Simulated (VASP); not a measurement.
# Ag3Au (Pm-3m) in VASP: settings compared, part 2 of 2

VASP 6.6.1. Earlier steps stand in the parts before.

### 4 Single point, PBEsol

Input file INCAR:

```
ALGO = Normal ; EDIFF = 1E-6
ENCUT = 520 ; GGA = PS
ISIF = 2 ; ISMEAR = 1
LASPH = True ; LCHARG = False
LREAL = False ; LWAVE = False
NBANDS = 30 ; NELM = 80
PREC = Accurate ; SIGMA = 0.05
```

Input file KPOINTS:

```
k-points
0
Gamma
  6 6 6
```

Input file POSCAR:

```
Ag3Au
1.0
    4.1110900000      0.0000000000      0.0000000000
    0.0000000000      4.1110900000      0.0000000000
    0.0000000000      0.0000000000      4.1110900000
Ag Au
3 1
Direct
    0.5000000000      0.0000000000      0.5000000000
    0.0000000000      0.5000000000      0.5000000000
    0.5000000000      0.5000000000      0.0000000000
    0.0000000000      0.0000000000      0.0000000000
```

Potentials or basis: VASP PAW PBE potentials, release 64 (Ag, Au).

The run is started by

```console
> cat potpaw_PBE.64/Ag/POTCAR potpaw_PBE.64/Au/POTCAR > POTCAR
> mpirun -np 1 vasp_std > vasp.out
```

OUTCAR:

```text
EDIFF = 1E-6
   ENCUT = 520
   GGA = PS
   ISIF = 2
   ISMEAR = 1
   LASPH = True
   LREAL = False
   NELM = 80
   PREC = Accurate

 ion  position               nearest neighbor table
   1  0.500  0.000  0.500-   2 2.91   3 2.91   4 2.91   3 2.91   4 2.91   2 2.91   3 2.91   3 2.91
                             2 2.91   4 2.91   4 2.91   2 2.91
   2  0.000  0.500  0.500-   1 2.91   3 2.91   4 2.91   3 2.91   4 2.91   1 2.91   4 2.91   4 2.91
                             1 2.91   3 2.91   3 2.91   1 2.91
   3  0.500  0.500  0.000-   1 2.91   2 2.91   4 2.91   1 2.91   2 2.91   1 2.91   4 2.91   1 2.91
                             2 2.91   4 2.91   2 2.91   4 2.91
   4  0.000  0.000  0.000-   1 2.91   2 2.91   3 2.91   1 2.91   2 2.91   2 2.91   3 2.91   2 2.91
                             1 2.91   3 2.91   1 2.91   3 2.91

  LATTYP: Found a simple cubic cell.
 ALAT       =     4.1110900000

  Lattice vectors:

 A1 = (   4.1110900000,   0.0000000000,   0.0000000000)
 A2 = (   0.0000000000,   4.1110900000,   0.0000000000)
 A3 = (   0.0000000000,   0.0000000000,   4.1110900000)

Analysis of symmetry for initial positions (statically):
[... 172 lines left out ...]
  energy without entropy =      -13.95137074  energy(sigma->0) =      -13.95287249

 E-fermi :   8.1681     XC(G=0): -12.4209

 val. band max:        8.1642354216   @ k =   0.3333   0.3333   0.1667
 cond. band min:       8.1822023288   @ k =   0.5000   0.5000   0.1667
 fundamental gap:      0.0179669072
 Fermi energy:         8.1680599808

 k-point     1 :       0.0000    0.0000    0.0000
  band No.  band energies     occupation
      1      -0.0562      2.00000
      2       1.7878      2.00000
      3       1.7878      2.00000
      4       1.8151      2.00000
      5       1.9639      2.00000
      6       1.9639      2.00000
[... 649 lines left out ...]
     29      23.0599      0.00000
     30      23.0673      0.00000

------------------------ aborting loop because EDIFF is reached ----------------------------------------

  FORCE on cell =-STRESS in cart. coord.  units (eV):
  Direction    XX          YY          ZZ          XY          YZ          ZX
  --------------------------------------------------------------------------------------
  -------------------------------------------------------------------------------------
  Total       -2.0937232     -2.0937232     -2.0937232      0.0000000      0.0000000     -0.0000000
  in kB      -48.2790708    -48.2790708    -48.2790708      0.0000000      0.0000000     -0.0000000
  external PRESSURE =     -48.2790708 kB  Pullay stress =       0.0000000 kB

 VOLUME and BASIS-vectors are now :
 -----------------------------------------------------------------------------
  energy-cutoff  :      520.00
  volume of cell :       69.48
      direct lattice vectors                 reciprocal lattice vectors
     4.111090000  0.000000000  0.000000000     0.243244492  0.000000000  0.000000000
     0.000000000  4.111090000  0.000000000     0.000000000  0.243244492  0.000000000
     0.000000000  0.000000000  4.111090000     0.000000000  0.000000000  0.243244492

 POSITION                                       TOTAL-FORCE (eV/Angst)
 -----------------------------------------------------------------------------------
      2.05554      0.00000      2.05554         0.000000      0.000000      0.000000
      0.00000      2.05554      2.05554         0.000000      0.000000      0.000000
      2.05554      2.05554      0.00000         0.000000      0.000000      0.000000
      0.00000      0.00000      0.00000         0.000000      0.000000      0.000000
 -----------------------------------------------------------------------------------
    total drift:                                0.000000     -0.000000     -0.000000

  FREE ENERGIE OF THE ION-ELECTRON SYSTEM (eV)
  ---------------------------------------------------
  free  energy   TOTEN  =       -13.9536233633 eV

  energy  without entropy=      -13.9513707407  energy(sigma->0) =      -13.95287249
```

OSZICAR:

```text
N       E                     dE             d eps       ncg     rms          rms(c)
DAV:   1     0.297304798245E+03    0.29730E+03   -0.22683E+04  1200   0.145E+03
DAV:   2    -0.818766148711E+01   -0.30549E+03   -0.28916E+03  1272   0.332E+02
DAV:   3    -0.153104009087E+02   -0.71227E+01   -0.70646E+01  1332   0.563E+01
DAV:   4    -0.153447543967E+02   -0.34353E-01   -0.34349E-01  1290   0.386E+00
DAV:   5    -0.153450593932E+02   -0.30500E-03   -0.30499E-03  1350   0.398E-01    0.120E+01
DAV:   6    -0.140137493020E+02    0.13313E+01   -0.38047E+00  1290   0.153E+01    0.737E+00
DAV:   7    -0.139680192031E+02    0.45730E-01   -0.72088E-02  1308   0.229E+00    0.411E+00
DAV:   8    -0.139542077301E+02    0.13811E-01   -0.11108E-02  1344   0.115E+00    0.339E-01
DAV:   9    -0.139535980786E+02    0.60965E-03   -0.15741E-03  1320   0.622E-01    0.955E-02
DAV:  10    -0.139536233540E+02   -0.25275E-04   -0.26116E-04  1344   0.980E-02    0.320E-02
DAV:  11    -0.139536232455E+02    0.10847E-06   -0.26296E-05  1332   0.652E-02    0.146E-02
DAV:  12    -0.139536233633E+02   -0.11783E-06   -0.44801E-06  1126   0.313E-02
   1 F= -.13953623E+02 E0= -.13952872E+02  d E =-.225262E-02
```

stdout:

```text
POSCAR found type information on POSCAR AgAu
 POSCAR found :  2 types and       4 ions
 scaLAPACK will be used
 -----------------------------------------------------------------------------
|                                                                             |
|                                                                             |
|     You enforced a specific xc type in the INCAR file but a different       |
|     I HOPE YOU KNOW WHAT YOU ARE DOING!                                     |
|                                                                             |
 -----------------------------------------------------------------------------

 LDA part: xc-table for (Slater+PW92), standard interpolation
 POSCAR, INCAR and KPOINTS ok, starting setup
 FFT: planning ... GRIDC
 FFT: planning ... GRID_SOFT
 FFT: planning ... GRID
 WAVECAR not read
 entering main loop
```

Run time: 83 s. Hardware: 1 thread of AMD EPYC 7R13, shared host; peak memory 0.16 GiB.

Results:

```
Free energy            : -13.9536 eV
Pressure               : -4.8 GPa
Band gap on the k mesh : none (metal or under the smearing width)
```

Levels at points of the mesh, in eV from the Fermi level:
| k point | band 20 | band 21 | band 22 | band 23 | band 24 | band 25 |
| --- | --- | --- | --- | --- | --- | --- |
| (0.00, 0.00, 0.00) | -2.13 | -2.13 | 1.47 | 1.47 | 1.47 | 5.32 |
| (0.50, 0.00, 0.00) | -2.91 | -2.67 | -2.14 | 5.74 | 5.74 | 5.86 |
| (0.50, 0.50, 0.00) | -3.33 | -0.89 | -0.58 | -0.58 | 0.07 | 8.68 |
| (0.50, 0.50, 0.50) | -2.45 | -0.51 | -0.51 | -0.51 | -0.42 | 1.93 |

Caveat: the PAW data sets were made with another functional, which shifts forces and pressure a little. Spin-orbit coupling is left out, which matters for the levels of Au.

### 5 Overview

```csv
level,potentials or basis,gap on the mesh (eV),pressure (GPa)
BLYP,"VASP PAW PBE potentials, release 64 (Ag, Au)",none,11.2
LDA,"VASP PAW LDA potentials, release 64 (Ag, Au)",none,-9.0
PBEsol,"VASP PAW PBE potentials, release 64 (Ag, Au)",none,-4.8
```

Alike in all rows: task single point; no spin polarisation; cell as given; k mesh 6 × 6 × 6; cutoff (eV) 520; smearing methfessel-paxton 0.05 eV.

Caveats: the PAW data sets were made with another functional, which shifts forces and pressure a little (some runs).

Absolute energies hang on the potentials; compare differences alone.
